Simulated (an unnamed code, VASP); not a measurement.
# CdH2O2: VASP beside the unnamed code

Wanted: the spread between two codes on one cell, functional and k mesh.

Program: the unnamed code. Level of theory: plane waves, with VASP 6.6.1 beside it; single point at HSE06. Results are calculated unless marked as measured.

### Step 1. Starting point

Symmetry: P-3m1, No. 164, trigonal system. Conventional cell: a = 3.516 Å, b = 3.516 Å, c = 4.643 Å, α = 90.00°, β = 90.00°, γ = 120.00°. Nearest to Cd lie 6 O at 2.30 Å. Nearest to O lie 1 H at 0.98 Å and 3 Cd at 2.30 Å. Nearest to H lie 1 O at 0.98 Å. Farther neighbours and most contacts between anions are not listed.

### Step 2. The unnamed code: single point, HSE06

The unnamed code runs on its default PAW (the set named soft_2) files.

With cell and atoms fixed, the geometry can't cause a difference; cores, projectors, grids and the points listed under the comparison can.

The input, input.yaml:

```yaml
crystal:
  lattice:
    - [3.5155259648, 0.0, 0.0]
    - [-1.7577629824, 3.0445347931, 0.0]
    - [0.0, 0.0, 4.64297929]
  atoms:
    - { symbol: Cd, position: [0.0, 0.0, 0.0] }
    - { symbol: O, position: [0.66666667, 0.33333333, 0.7647888761] }
    - { symbol: O, position: [0.33333333, 0.66666667, 0.2352111239] }
    - { symbol: H, position: [0.66666667, 0.33333333, 0.5528399165] }
    - { symbol: H, position: [0.33333333, 0.66666667, 0.4471600835] }
hamiltonian:
  xc: { exchange: pbe, correlation: pbe, exx: { coeff: 0.25, omega: 0.2 } }
  pseudopotentials: { kind: paw }
kpoints:
  mp_grid: { grid: [6, 6, 4] }
scf:
  occupations: { method: gaussian, width: 0.01 }
  n_extra_bands: 5
output:
  forces: true
  stress: true
  eigenvalues: true
```

Command:

```bash
> dft run input.yaml --threads 4 --pin off --max-ram 9216MiB --backend cpu --events-out ev --progress --plain --runs-dir out
```

Numbers of over 12 decimals in the logs are rounded to 6 here.

The program printed:

```text
Warning: output.stress: scf.convergence.dr2_threshold = 1e-7 eV (the SCF's general default) is looser than the 5e-10 eV advised for a printed stress (1e-10 eV for each atom of the cell: 5). What an SCF threshold leaves in a stress goes as its square root, and in the free energy as the threshold itself, and one threshold admits the most on a small cell: [figures from the program's tests cut] Set scf.convergence.dr2_threshold to 5e-10 eV or tighter. The threshold is an SCF's pass mark: one that does not reach it within its budget of iterations ends unconverged, or closes short of it on a stop that the run arms, and scf.convergence.dr2_threshold's page says what that costs each kind of run
Warning: output.stress: scf.exx.energy_threshold = 1e-6 eV is looser than the 5e-8 eV advised for a stress under a hybrid functional (1e-8 eV for each atom of the cell: 5). Every SCF of the exchange loop can meet its threshold on dr2 while the loop round them stops early: no threshold on dr2 bounds what that leaves in the stress. Set scf.exx.energy_threshold to 5e-8 eV or tighter. The threshold is the loop's pass mark: a loop that does not reach it within its budget of cycles ends unconverged, and scf.exx.energy_threshold's page has the law
scf.n_extra_bands = 5 over 17 filled bands (N_el = 34.0): the run solves 22 bands
Engine: dft, aarch64-unknown-linux-gnu
Pseudopotentials: kind: paw
Pseudopotential: Cd, paw, valence charge 20, recommended cutoff 420 eV (normal), Cd.paw
Pseudopotential: O, paw, valence charge 6, recommended cutoff 420 eV (normal), O.paw
Pseudopotential: H, paw, valence charge 1, recommended cutoff 420 eV (normal), H.paw
Functional definition: unnamed
  parameter a_1 = 0.25
  parameter omega_1 = 0.2/angstrom
  exchange = pbe_x + (-a_1)*pbe_x_sr(omega_1) + a_1*exact_x_sr(omega_1)
  correlation = pbe_c
Crystal: 5 atoms, lattice volume = 49.694 Å³
Basis set: ecut = 420 eV, 981 PW (Γ), exchange–correlation on 48×48×64 points (8 copies of the dense FFT grid, shifted against one another)
Bands: 22, of which v1, the nominal top of the filled ones, is band 17 counted from 1 (16 counted from 0)
Symmetry: 12 space group operations
Space group: P-3m1 (ITA 164), of the structure as read, at distance tolerance 3.7e-5 Å
k-points: 24 of 144
Non-local potential: Cd, projectors of the file, l = 0: 3, l = 1: 2, l = 2: 2, l = 3: 1
Non-local potential: O, projectors of the file, l = 0: 2, l = 1: 2, l = 2: 1
Non-local potential: H, projectors of the file, l = 0: 2, l = 1: 1
PAW form: soft (Blöchl's): semilocal exchange-correlation on the pseudo side does not see the compensation charge
PAW frozen core: Cd, regenerated for the run's functional, and the local potential with it (the file was generated under x = pbe(κ = 0.804, μ = 0.219515), c = pbe(β = 0.066725))
PAW frozen core: O, regenerated for the run's functional, and the local potential with it (the file was generated under x = pbe(κ = 0.804, μ = 0.219515), c = pbe(β = 0.066725))
PAW one-centre angular grid: Cd, 590 points (default); XC on 64 Gauss nodes
PAW one-centre angular grid: O, 110 points (default); XC on 96 Gauss nodes
PAW one-centre angular grid: H, 110 points (default); XC on 64 Gauss nodes
Initial density: superposition of atomic densities (neutral atoms: chi_scale 0, normalization atom), corrected by the library's trained network
Initial wavefunctions: pseudopotential atomic-orbital guess
Functional: x = pbe(κ = 0.804, μ = 0.219515), c = pbe(β = 0.066725), warm-up for x = pbe(κ = 0.804, μ = 0.219515) + 0.25 (exact − pbe) at short range (hse, ω = 0.2 Å⁻¹), c = pbe(β = 0.066725)
SCF iter   1: F=—  HF=-9421.244008 eV  |F-HF|=—  |Δ(HF+E_count)|=         —  Δρ=1.46e-3  dr2=9.00e-4  ethr=1.77e-3  ⟨swp⟩=8.1  Hψ=2303  notcnv=0
preconditioner: auto → none  [insulator: Δε(μ)=1.720 eV  Ē_g=14.971 eV  σ=0.010 eV  W_gap=1.00  n_scr=20 (ndim 8)  ℏωp=26.9 eV  f_vac=0.078  D(μ)=0.00/eV (n_scr^D=0)]
SCF iter   2: F=-9421.243713 eV  HF=-9421.244103 eV  |F-HF|=3.91e-4  |Δ(HF+E_count)|=   9.55e-5  Δρ=7.98e-4  dr2=1.46e-4  ethr=2.65e-6  ⟨swp⟩=5.2  Hψ=1639  notcnv=0  defer=14
SCF 1 stopped early in 2 iterations: F = -9421.243713 eV  dr2 = 1.46e-4
  greatest PAW one-centre occupation: 1.000 electrons in one spin orbital (limit 2), on the Cd atom at site 0 (counted from 0), in its partial waves of l = 1
Initial density: handed on by an earlier stage of this run
Initial wavefunctions: those handed on with the density
Functional: x = pbe(κ = 0.804, μ = 0.219515) + 0.25 (exact − pbe) at short range (hse, ω = 0.2 Å⁻¹), c = pbe(β = 0.066725)
Exchange kernel: α = 0.2500, screened, ω = 0.2000 Å⁻¹, Wigner–Seitz truncation, v(0) = 1127.7869 eV·Å³, q-mesh 6×6×4, nearest image of the exchange supercell L = 18.57 Å, pair-density grid 15×15×24, without the augmentation charges, whose exchange is taken in its separable form by FFT convolution over the k-point mesh (sized by the pseudopotential files, 24×24×32 at the most), smooth part of the exact exchange by density-matrix convolution
Frozen-core exchange: fock
SCF iter   1: F=—  HF=-9424.644716 eV  |F-HF|=—  |Δ(HF+E_count)|=         —  Δρ=9.21e-3  dr2=3.41e-2  ethr=4.28e-6  ⟨swp⟩=5.7  Hψ=2192  notcnv=0
preconditioner: auto → none  [insulator: Δε(μ)=3.370 eV  Ē_g=17.490 eV  σ=0.010 eV  W_gap=1.00  n_scr=20 (ndim 8)  ℏωp=26.9 eV  f_vac=0.078  D(μ)=0.00/eV (n_scr^D=0)]
SCF iter   2: F=—  HF=-9424.636235 eV  |F-HF|=—  |Δ(HF+E_count)|=   8.48e-3  Δρ=5.00e-3  dr2=5.68e-3  ethr=4.28e-6  ⟨swp⟩=4.0  Hψ=1847  notcnv=0
SCF iter   3: F=—  HF=-9424.648290 eV  |F-HF|=—  |Δ(HF+E_count)|=   1.21e-2  Δρ=2.54e-3  dr2=2.80e-3  ethr=4.28e-6  ⟨swp⟩=4.0  Hψ=1515  notcnv=0
iter 4 solved again at ethr=2.06e-7 eV; its pass at ethr=4.28e-6 eV (dr2=7.00e-5 eV) is discarded
SCF iter   4: F=—  HF=-9424.647551 eV  |F-HF|=—  |Δ(HF+E_count)|=   7.39e-4  Δρ=4.74e-4  dr2=1.20e-4  ethr=2.06e-7  ⟨swp⟩=2.0  Hψ=2099  notcnv=0
SCF iter   5: F=—  HF=-9424.647815 eV  |F-HF|=—  |Δ(HF+E_count)|=   2.64e-4  Δρ=4.91e-4  dr2=1.14e-4  ethr=2.06e-7  ⟨swp⟩=3.9  Hψ=1207  notcnv=0
SCF iter   6: F=—  HF=-9424.647786 eV  |F-HF|=—  |Δ(HF+E_count)|=   2.88e-5  Δρ=1.44e-4  dr2=1.02e-5  ethr=2.06e-7  ⟨swp⟩=3.8  Hψ=1217  notcnv=0
SCF iter   7: F=-9424.647782 eV  HF=-9424.647783 eV  |F-HF|=3.45e-7  |Δ(HF+E_count)|=   3.16e-6  Δρ=3.02e-5  dr2=4.73e-7  ethr=2.94e-8  ⟨swp⟩=3.0  Hψ=1049  notcnv=0
SCF 2 stopped early in 7 iterations: F = -9424.647782 eV  dr2 = 4.73e-7
  Residual-converged pass: ⟨swp⟩=3.4  Hψ=1290  notcnv=0  max |occ|·‖R‖ = 6.5e-6 eV (tolerance 6.7e-6 eV)  dr2=4.40e-7  dr2_onsite=2.83e-8  max |Δocc| = 0.0e0
  greatest PAW one-centre occupation: 1.001 electrons in one spin orbital (limit 2), on the Cd atom at site 0 (counted from 0), in its partial waves of l = 1
hybrid outer 1: dexx = +1.438e-2 eV, tail = 3.90e-5 eV
Exchange kernel: α = 0.2500, screened, ω = 0.2000 Å⁻¹, Wigner–Seitz truncation, v(0) = 1127.7869 eV·Å³, q-mesh 6×6×4, nearest image of the exchange supercell L = 18.57 Å, pair-density grid 15×15×24, without the augmentation charges, whose exchange is taken in its separable form by FFT convolution over the k-point mesh (sized by the pseudopotential files, 24×24×32 at the most), smooth part of the exact exchange by density-matrix convolution
Frozen-core exchange: fock
SCF iter   1: F=—  HF=-9424.647824 eV  |F-HF|=—  |Δ(HF+E_count)|=         —  Δρ=5.46e-5  dr2=3.48e-7  ethr=5.74e-7  ⟨swp⟩=4.0  Hψ=1215  notcnv=0
preconditioner: auto → none  [insulator: Δε(μ)=3.384 eV  Ē_g=17.456 eV  σ=0.010 eV  W_gap=1.00  n_scr=20 (ndim 8)  ℏωp=26.9 eV  f_vac=0.093  D(μ)=0.00/eV (n_scr^D=0)]
SCF iter   2: F=—  HF=-9424.647825 eV  |F-HF|=—  |Δ(HF+E_count)|=   4.02e-7  Δρ=2.92e-5  dr2=1.57e-7  ethr=9.25e-10  ⟨swp⟩=4.0  Hψ=1522  notcnv=0
SCF iter   3: F=—  HF=-9424.647825 eV  |F-HF|=—  |Δ(HF+E_count)|=   1.78e-8  Δρ=1.21e-5  dr2=1.86e-8  ethr=4.20e-10  ⟨swp⟩=2.7  Hψ=962  notcnv=0
SCF iter   4: F=-9424.647825 eV  HF=-9424.647825 eV  |F-HF|=1.89e-9  |Δ(HF+E_count)|=   2.44e-8  Δρ=2.99e-6  dr2=2.18e-9  ethr=5.14e-11  ⟨swp⟩=3.4  Hψ=1460  notcnv=0  defer=4
SCF 3 converged in 4 iterations: F = -9424.647825 eV  dr2 = 2.18e-9
  Residual-converged pass: ⟨swp⟩=3.0  Hψ=1125  notcnv=0  max |occ|·‖R‖ = 6.9e-7 eV (tolerance 7.0e-7 eV)  dr2=2.19e-9  dr2_onsite=3.04e-10  max |Δocc| = 0.0e0
hybrid outer 2: dexx = +3.484e-7 eV, tail = 2.93e-8 eV, Δε = 3.00e-3 eV (about 9.92e-5 eV left of the loop's levels), ΔF = 2.51e-3 eV/Å (tail 5.73e-4)
hybrid SCF converged: 2 outer / 11 inner (+2 warm-up), last move |dexx| = 3.48e-7 eV, tail = 2.93e-8 eV
Stability not checked: this state was not tested for a lower state beside it, because the functional holds exact exchange (a hybrid, or Hartree-Fock), whose exchange loop this test does not read (fock_operator; see scf.lower_state_search)
Free energy (F): -9424.647825 eV
Frozen-core exchange: fock
Harris-Foulkes:  -9424.647825 eV  (|F-HF|=1.89e-9)
Internal energy: -9424.647825 eV  (E = F + TS)
E sigma→0 (E₀):  -9424.647825 eV
Fermi energy:    6.640995 eV
--- Per-component energies (eV) ---
  E_band       = -602.650503
  E_kinetic    = 886.223752
  E_local      = -4571.631236  (includes V_loc(G=0)·N_el)
  E_nonlocal   = 134.786919
  E_hartree    = 2044.074231
  E_xc         = -272.478255
  E_vxc        = -341.952805  (∫ρ·V_xc dr)
  E_exx        = -131.627313  (= α·E_x^exact, valence–valence)
  E_paw        = -4345.348126  (= ΣΔE_a)
  E_vpaw       = -534.972236  (= ΣTr[D̂ρ^β])
  E_aug_tail   = 0.002416  (compensation charges beyond the density's cutoff)
  E_ewald      = -3167.994785
  E_core_change = -0.655428  (= ΣΔE_core)
  E_smearing   = -0.000000  (= −TS)
  E_closure    = -0.000000  (closes the sum)
  Σ components = -9424.647825   (vs F -9424.647825, Δ=1.82e-12)
--- Forces (eV/Å), atoms counted from 1 ---
  atom   1  Cd    -0.00000000     0.00000000     0.00000000
  atom   2  O     -0.00000000     0.00000000    -1.17484413
  atom   3  O      0.00000000    -0.00000000     1.17484413
  atom   4  H      0.00000000    -0.00000000     1.12951211
  atom   5  H     -0.00000000     0.00000000    -1.12951211
  max |Σ_I F_I| component: 4.63e-18 eV/Å
--- Stress (GPa, compression-positive) ---
        1.409818      -0.000000       0.000000
       -0.000000       1.409818       0.000000
        0.000000       0.000000      -5.309337
  P = ⅓ Tr σ = -0.8299 GPa (-8.299 kbar)
--- Band table (eV; the first three rows and the last of 24) ---
  k-point 0: bands = [... 13 lower, 3.8195, 3.8195, 4.5872, 4.5872, 8.3328, 12.8430, 17.2452, 19.8747, ... 1 higher]
  k-point 1: bands = [... 13 lower, 3.6812, 3.6812, 4.7415, 4.7415, 9.2242, 12.6699, 16.8581, 19.8464, ... 1 higher]
  k-point 2: bands = [... 13 lower, 3.5743, 3.5743, 4.8650, 4.8650, 11.0797, 11.2419, 17.9732, 18.0366, ... 1 higher]
  k-point 23: bands = [... 13 lower, 1.6214, 2.4446, 3.9724, 3.9724, 14.3458, 14.8700, 15.5197, 15.5197, ... 1 higher]
```

It took 13 s on 4 threads of Arm Neoverse V1, shared host; peak memory 1.3 GiB.

The run ends at a pressure of -0.83 GPa, with forces up to 1.2 eV/Å.

### Step 3. VASP: single point, HSE06

The same cell, functional, mesh and smearing now go to VASP, with its own data sets and cutoff.

Lines of VASP's logs that name or quote its potential files are left out.

The run reads the wave functions of an earlier VASP run, which isn't shown here.

The input, INCAR:

```
SYSTEM = CdH2O2
PREC = Accurate
ENCUT = 420
EDIFF = 1E-08
NELM = 100
ISMEAR = 0
SIGMA = 0.01
LREAL = .FALSE.
ALGO = Normal
LHFCALC = .TRUE.
AEXX = 0.25
GGA = PE
HFSCREEN = 0.2
LASPH = .TRUE.
NBANDS = 19
PRECFOCK = Fast
LORBIT = 11
LWAVE = .TRUE.
LCHARG = .FALSE.
KPAR = 4
```

The input, POSCAR:

```
CdH2O2
1.0
    3.5155259648      0.0000000000      0.0000000000
   -1.7577629824      3.0445347931      0.0000000000
    0.0000000000      0.0000000000      4.6429792900
Cd O H
1 2 2
Direct
    0.0000000000      0.0000000000      0.0000000000
    0.6666666700      0.3333333300      0.7647888761
    0.3333333300      0.6666666700      0.2352111239
    0.6666666700      0.3333333300      0.5528399165
    0.3333333300      0.6666666700      0.4471600835
```

The input, KPOINTS:

```
Automatic mesh
0
Gamma
6 6 4
0 0 0
```

Potentials, in the order of the species: Cd, O and H (PBE family, release 64).

Command:

```bash
> mpirun -np 4 vasp_std
```

The program printed:

```text
[banner, memory and clock lines left out]
running    4 mpi-ranks, on    1 nodes
 distrk:  each k-point on    1 cores,    4 groups
 distr:  one band on    1 cores,    1 groups

 POSCAR found type information on POSCAR CdO H
 POSCAR found :  3 types and       5 ions
 LDA part: xc-table for (Slater+PW92), standard interpolation
 found WAVECAR, reading the header
 POSCAR, INCAR and KPOINTS ok, starting setup
 FFT: planning ... GRIDC
 FFT: planning ... GRID_SOFT
 FFT: planning ... GRID
 reading WAVECAR
 the WAVECAR file was read successfully
 initial charge from wavefunction
 entering main loop
       N       E                     dE             d eps       ncg     rms          rms(c)
DAV:   1    -0.282592544694E+02   -0.28259E+02   -0.25397E+00   939   0.148E+01    0.271E+00
DAV:   2    -0.282254854439E+02    0.33769E-01   -0.15498E-01   975   0.422E+00    0.125E+00
DAV:   3    -0.282142109253E+02    0.11275E-01   -0.46024E-02  1002   0.187E+00    0.698E-01
DAV:   4    -0.282127847743E+02    0.14262E-02   -0.37016E-03  1023   0.728E-01    0.437E-01
DAV:   5    -0.282121479675E+02    0.63681E-03   -0.11616E-03   971   0.330E-01    0.257E-01
DAV:   6    -0.282120388335E+02    0.10913E-03   -0.19091E-04  1004   0.119E-01    0.148E-01
DAV:   7    -0.282120017757E+02    0.37058E-04   -0.41317E-05  1008   0.596E-02    0.874E-02
DAV:   8    -0.282119958638E+02    0.59119E-05   -0.17525E-05   978   0.351E-02    0.538E-02
DAV:   9    -0.282119959368E+02   -0.72994E-07   -0.32185E-06   989   0.169E-02    0.333E-02
DAV:  10    -0.282119967761E+02   -0.83932E-06   -0.12290E-06   999   0.108E-02    0.202E-02
DAV:  11    -0.282119975128E+02   -0.73668E-06   -0.50563E-07   980   0.659E-03    0.122E-02
DAV:  12    -0.282119979656E+02   -0.45283E-06   -0.22563E-07   984   0.413E-03    0.745E-03
DAV:  13    -0.282119982270E+02   -0.26144E-06   -0.10145E-07   977   0.268E-03    0.458E-03
DAV:  14    -0.282119983598E+02   -0.13277E-06   -0.45161E-08   951   0.176E-03    0.282E-03
DAV:  15    -0.282119984278E+02   -0.68027E-07   -0.21080E-08   801   0.120E-03    0.174E-03
DAV:  16    -0.282119984611E+02   -0.33216E-07   -0.10153E-08   782   0.840E-04    0.107E-03
DAV:  17    -0.282119984803E+02   -0.19278E-07   -0.46911E-09   782   0.557E-04    0.658E-04
DAV:  18    -0.282119984899E+02   -0.95665E-08   -0.22285E-09   747   0.374E-04
   1 F= -.28211998E+02 E0= -.28211998E+02  d E =-.335173E-36
 writing wavefunctions
```

(Part 1 of 2 ends here.)

[Lines on the potential files, build, host, timing and source positions are cut from VASP's logs without a mark.]

[Logs are printed without paths, hosts, clocks, repeated set-up lines and the standing remarks that a program may print on its own settings, such as how far it seeks lower states.]

[Hosts, paths, dates, database ids (printed as entryN), source tags and the programs' standing remarks are cut or masked in the printed files.]
